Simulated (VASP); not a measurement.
# Ba2Cd (I4/mmm) in VASP: electric field gradients with PBEsol

Aim: the electric field gradients of Ba2Cd with PBEsol.

All numbers are computed with VASP 6.6.1; they aren't measurements. Logs are shortened: lines on timing, memory, paths and dates and some standing lists are left out, and cuts for length are marked.

### Step 1. The cell of the first run

Symmetry: I4/mmm, No. 139, tetragonal system. The conventional cell has a = 4.272 Å, b = 4.272 Å, c = 15.200 Å, α = 90.00°, β = 90.00°, γ = 90.00°. Within 4.8 Å of Ba (site symmetry 4mm) lie 4 Cd at 3.61 Å and 9 Ba at 3.95 to 4.74 Å. Within 4.7 Å of Cd (site symmetry 4/mmm) lie 8 Ba at 3.61 Å and 4 Cd at 4.27 Å.

### Step 2. Electric field gradients, PBEsol

Contents of INCAR:

```
PREC = Accurate ; ENCUT = 400
EDIFF = 1E-8 ; ISMEAR = -1
SIGMA = 0.05 ; LREAL = F
LASPH = T ; NELM = 120
ALGO = Normal ; ISIF = 2
LWAVE = F ; LCHARG = F
GGA = PS ; LEFG = T
NBANDS = 23 ; GGA_COMPAT = F
```

Contents of KPOINTS:

```
regular mesh
0
Gamma
  14 14 14
```

Contents of POSCAR:

```
Ba2Cd
1.0
   -2.1360000000      2.1360000000      7.6000000000
    2.1360000000     -2.1360000000      7.6000000000
    2.1360000000      2.1360000000     -7.6000000000
Ba Cd
2 1
Direct
    0.3700000000      0.3700000000      0.0000000000
    0.6300000000      0.6300000000      0.0000000000
    0.0000000000      0.0000000000      0.0000000000
```

Potentials or basis: VASP PAW PBE potentials, release 64 (Ba_sv, Cd).

Run with:

```
cat potpaw_PBE.64/Ba_sv/POTCAR potpaw_PBE.64/Cd/POTCAR > POTCAR
mpirun -np 1 vasp_std > vasp.out
```

OUTCAR:

```text
PREC = Accurate
   ENCUT = 400
   EDIFF = 1E-8
   ISMEAR = -1
   LREAL = F
   LASPH = T
   NELM = 120
   ISIF = 2
   GGA = PS

 ion  position               nearest neighbor table
   1  0.370  0.370  0.000-   3 3.61   3 3.61   3 3.61   3 3.61   2 3.95   2 4.74   2 4.74   2 4.74
                             2 4.74
   2  0.630  0.630  0.000-   3 3.61   3 3.61   3 3.61   3 3.61   1 3.95   1 4.74   1 4.74   1 4.74
                             1 4.74
   3  0.000  0.000  0.000-   2 3.61   1 3.61   2 3.61   1 3.61   2 3.61   1 3.61   1 3.61   2 3.61

  LATTYP: Found a body centered tetragonal cell.
 ALAT       =     4.2720000000
 C/A-ratio  =     3.5580524345

  Lattice vectors:

 A1 = (  -2.1360000000,   2.1360000000,   7.6000000000)
 A2 = (   2.1360000000,  -2.1360000000,   7.6000000000)
 A3 = (   2.1360000000,   2.1360000000,  -7.6000000000)

Analysis of symmetry for initial positions (statically):
=====================================================================
 Subroutine PRICEL returns:
 Original cell was already a primitive cell.

 Routine SETGRP: Setting up the symmetry group for a
 body centered tetragonal supercell.

 Subroutine GETGRP returns: Found 16 space group operations
 (whereof 16 operations were pure point group operations)
 out of a pool of 16 trial point group operations.

The static configuration has the point symmetry D_4h.

Analysis of symmetry for dynamics (positions and initial velocities):
=====================================================================
 Subroutine PRICEL returns:
 Original cell was already a primitive cell.

 Routine SETGRP: Setting up the symmetry group for a
 body centered tetragonal supercell.

 Subroutine GETGRP returns: Found 16 space group operations
 (whereof 16 operations were pure point group operations)
 out of a pool of 16 trial point group operations.

The dynamic configuration has the point symmetry D_4h.

 Subroutine INISYM returns: Found 16 space group operations
 (whereof 16 operations are pure point group operations),
 and found     1 'primitive' translations

----------------------------------------------------------------------------------------

                                     Primitive cell

  volume of cell :     138.6999

  direct lattice vectors                    reciprocal lattice vectors
    -2.136000000  2.136000000  7.600000000     0.000000000  0.234082397  0.065789474
     2.136000000 -2.136000000  7.600000000     0.234082397  0.000000000  0.065789474
     2.136000000  2.136000000 -7.600000000     0.234082397  0.234082397  0.000000000

  length of vectors
     8.178324523  8.178324523  8.178324523     0.243151853  0.243151853  0.331042501

  position of ions in fractional coordinates (direct lattice)
     0.370000000  0.370000000  0.000000000
     0.630000000  0.630000000  0.000000000
     0.000000000  0.000000000  0.000000000

  ion indices of the primitive-cell ions
   primitive index   ion index
                 1           1
                 2           2
                 3           3

----------------------------------------------------------------------------------------

 KPOINTS: regular mesh

Automatic generation of k-mesh.
 Grid dimensions read from file:
 generate k-points for:   14   14   14

 Generating k-lattice:

  Cartesian coordinates                     Fractional coordinates (reciprocal lattice)
     0.000000000  0.016720171  0.004699248     0.071428571  0.000000000  0.000000000
     0.016720171  0.000000000  0.004699248     0.000000000  0.071428571  0.000000000
     0.016720171  0.016720171  0.000000000     0.000000000  0.000000000  0.071428571

  Length of vectors
     0.017367989  0.017367989  0.023645893

  Shift w.r.t. Gamma in fractional coordinates (k-lattice)
     0.000000000  0.000000000  0.000000000

 Subroutine IBZKPT returns following result:
 ===========================================

 Found    244 irreducible k-points:

 Following reciprocal coordinates:
            Coordinates               Weight
  0.000000  0.000000  0.000000      1.000000
  0.071429  0.000000  0.000000      8.000000
  0.142857  0.000000 -0.000000      8.000000
  0.214286  0.000000 -0.000000      8.000000
  0.285714  0.000000 -0.000000      8.000000
  0.357143  0.000000 -0.000000      8.000000
[... 16 lines left out ...]
  0.214286  0.142857  0.000000     16.000000
  0.285714  0.142857 -0.000000     16.000000
 [... further k-points ...]
   k-points           NKPTS =    244   k-points in BZ     NKDIM =    244   number of bands    NBANDS=     23
   number of dos      NEDOS =    301   number of ions     NIONS =      3
   total plane-waves  NPLWV = 157464
   dimension x,y,z NGX =    54 NGY =   54 NGZ =   54
   dimension x,y,z NGXF=   108 NGYF=  108 NGZF=  108
   ions per type =               2   1
   NGX,Y,Z   is equivalent  to a cutoff of  10.98, 10.98, 10.98 a.u.
   NGXF,Y,Z  is equivalent  to a cutoff of  21.95, 21.95, 21.95 a.u.
 SYSTEM =  unknown system
   PREC   = accura    normal or accurate (medium, high low for compatibility)
   ISTART =      0    job   : 0-new  1-cont  2-samecut
   ICHARG =      2    charge: 1-file 2-atom 10-const
   ISPIN  =      1    spin polarized calculation?
   LNONCOLLINEAR =      F non collinear calculations
   LSORBIT =      F    spin-orbit coupling
   LASPH  =      T    aspherical Exc in radial PAW
   ENCUT  =  400.0 eV  29.40 Ry    5.42 a.u.  13.34 13.34 13.34*2*pi/ulx,y,z
   NELM   =    120;   NELMIN=  2; NELMDL= -5     # of ELM steps
   EDIFF  = 0.1E-07   stopping-criterion for ELM
   LREAL  =      F    real-space projection
   EDIFFG = 0.1E-06   stopping-criterion for IOM
   NSW    =      0    number of steps for IOM
   IBRION =     -1    ionic relax: 0-MD 1-quasi-New 2-CG
   NFREE  =      0    steps in history (QN), initial steepest desc. (CG)
   ISIF   =      2    stress and relaxation
   ISYM   =      2    0-nonsym 1-usesym 2-fastsym
   POTIM  = 0.5000    time-step for ionic-motion
   TEBEG  =    0.0;   TEEND  =   0.0 temperature during run
   PSTRESS=    0.0 pullay stress
   NELECT =      32.0000    total number of electrons
   NUPDOWN=      -1.0000    fix difference up-down
   EMIN   =  10.00;   EMAX   =-10.00  energy-range for DOS
   EFERMI =   0.00;   METHOD = LEGACY
   ISMEAR =    -1;   SIGMA  =   0.05  broadening in eV -4-tet -1-fermi 0-gaus
   EFERMI_NEDOS =   21; number of points for ismear=-14 and -15
   IALGO  =     38    algorithm
   IMIX   =      4    mixing-type and parameters
     AMIX     =   0.40;   BMIX     =  1.00
     AMIX_MAG =   1.60;   BMIX_MAG =  1.00
  volume/ion in A,a.u.               =      46.23       312.00
  Fermi-wavevector in a.u.,A,eV,Ry     =   1.004075  1.897427 13.716938  1.008166
  Thomas-Fermi vector in A             =   2.136668
   LORBIT       =      0    0 simple, 1 ext, 2 COOP (PROOUT), +10 PAW based schemes
   GGA     = PS    functional components
   LHFCALC =     F    Hartree Fock is set to
   AEXX    =    0.0000 exact exchange contribution
   IVDW    =     0    specifies the selected vdW correction
   LEPSILON=     F    determine dielectric tensor
   LRPA    =     F    only Hartree local field effects (RPA)
 non-spin polarized calculation
  energy-cutoff  :      400.00
  volume of cell :      138.70
 maximum number of plane-waves:      2540
 NGX is ok and might be reduce to    54
   NGX = 27   NGY = 27   NGZ = 27

 number of electron      32.0000005 magnetization

 Free energy of the ion-electron system (eV)
  ---------------------------------------------------
  ext. energy  EPLUGINS =         0.00000000
  ---------------------------------------------------
  free energy    TOTEN  =        -6.15638391 eV

  energy without entropy =       -6.12912917  energy(sigma->0) =       -6.14275654

 E-fermi :   1.7864     XC(G=0):  -8.2747

 val. band max:        1.7848218804   @ k =   0.1429   0.1429   0.0714
 cond. band min:       1.7873105642   @ k =  -0.4286   0.4286   0.2143
 fundamental gap:      0.0024886838
 Fermi energy:         1.7864350385

 k-point     1 :       0.0000    0.0000    0.0000
  band No.  band energies     occupation
      1     -26.8395      2.00000
      2     -26.7960      2.00000
      3     -12.3438      2.00000
      4     -11.8256      2.00000
      5     -11.8256      2.00000
      6     -11.8248      2.00000
[... 613 lines left out ...]
     22       4.4147      0.00000
     23       4.8290      0.00000

 [... further k-points ...]

------------------------ aborting loop because EDIFF is reached ----------------------------------------

  FORCE on cell =-STRESS in cart. coord.  units (eV):
  Direction    XX          YY          ZZ          XY          YZ          ZX
  --------------------------------------------------------------------------------------
  -------------------------------------------------------------------------------------
  Total       -0.7165683     -0.7165683     -0.6412617      0.0000000     -0.0000000      0.0000000
  in kB       -8.2773648     -8.2773648     -7.4074679      0.0000000     -0.0000000      0.0000000
  external PRESSURE =      -7.9873991 kB  Pullay stress =       0.0000000 kB

 VOLUME and BASIS-vectors are now :
 -----------------------------------------------------------------------------
  energy-cutoff  :      400.00
  volume of cell :      138.70
      direct lattice vectors                 reciprocal lattice vectors
    -2.136000000  2.136000000  7.600000000     0.000000000  0.234082397  0.065789474
     2.136000000 -2.136000000  7.600000000     0.234082397  0.000000000  0.065789474
     2.136000000  2.136000000 -7.600000000     0.234082397  0.234082397  0.000000000

 POSITION                                       TOTAL-FORCE (eV/Angst)
 -----------------------------------------------------------------------------------
      0.00000      0.00000      5.62400         0.000000      0.000000     -0.026331
      0.00000      0.00000      9.57600        -0.000000     -0.000000      0.026331
      0.00000      0.00000      0.00000        -0.000000     -0.000000     -0.000000
 -----------------------------------------------------------------------------------
    total drift:                                0.000000     -0.000000      0.000000

  FREE ENERGIE OF THE ION-ELECTRON SYSTEM (eV)
  ---------------------------------------------------
  free  energy   TOTEN  =        -6.1563839143 eV

  energy  without entropy=       -6.1291291723  energy(sigma->0) =       -6.14275654

 Electric field gradients (V/A^2)
---------------------------------------------------------------------
 ion       V_xx      V_yy      V_zz      V_xy      V_xz      V_yz
---------------------------------------------------------------------
   1      -6.842    -6.842    13.683     0.000    -0.000    -0.000
   2      -6.842    -6.842    13.683     0.000    -0.000    -0.000
   3      -8.231    -8.231    16.462    -0.000     0.001     0.001
---------------------------------------------------------------------

 Electric field gradients after diagonalization (V/A^2)
 (convention: |V_zz| > |V_xx| > |V_yy|)
----------------------------------------------------------------------
 ion       V_xx      V_yy      V_zz     asymmetry (V_yy - V_xx)/ V_zz
----------------------------------------------------------------------
   1      -6.842    -6.842    13.683       0.000
   2      -6.842    -6.842    13.683       0.000
   3      -8.231    -8.231    16.462       0.000
----------------------------------------------------------------------

           NMR quadrupolar parameters

 Cq : quadrupolar parameter    Cq=e*Q*V_zz/h
 eta: asymmetry parameters     (V_yy - V_xx)/ V_zz
 Q  : nuclear electric quadrupole moment in mb (millibarn)
----------------------------------------------------------------------
 ion       Cq(MHz)       eta       Q (mb)
----------------------------------------------------------------------
   1       0.033       0.000       1.000
   2       0.033       0.000       1.000
   3       0.040       0.000       1.000
----------------------------------------------------------------------
```

Run time: 45 min. Hardware: 1 thread of Intel Xeon 8259CL, shared host; peak memory 0.78 GiB.

Results:

```
Free energy                             : -6.1564 eV
Pressure                                : -0.8 GPa
Largest force                           : 0.026 eV/Å
Band gap on the k mesh                  : zero (bands 16 and 17 overlap by 1.16 eV)
Largest electric field gradient by atom : Ba +13.7; Cd +16.5 V/Å²
```

Forces on the atoms (eV/Å):
```
Ba   0.000  0.000 -0.026
Ba   0.000  0.000  0.026
Cd   0.000  0.000  0.000
```

Electric field gradients, principal values (V/Å²):
```tsv
atom	least	middle	greatest (by size)
1 Ba	-6.842	-6.842	13.683
2 Ba	-6.842	-6.842	13.683
3 Cd	-8.231	-8.231	16.462
```

Caveat: without QUAD_EFG the Cq values of the log hold for a quadrupole moment of 1 mb, not for the nuclei; the PAW data sets were made with another functional, which shifts forces and pressure a little; spin-orbit coupling is left out, which moves the levels of the heavy elements.
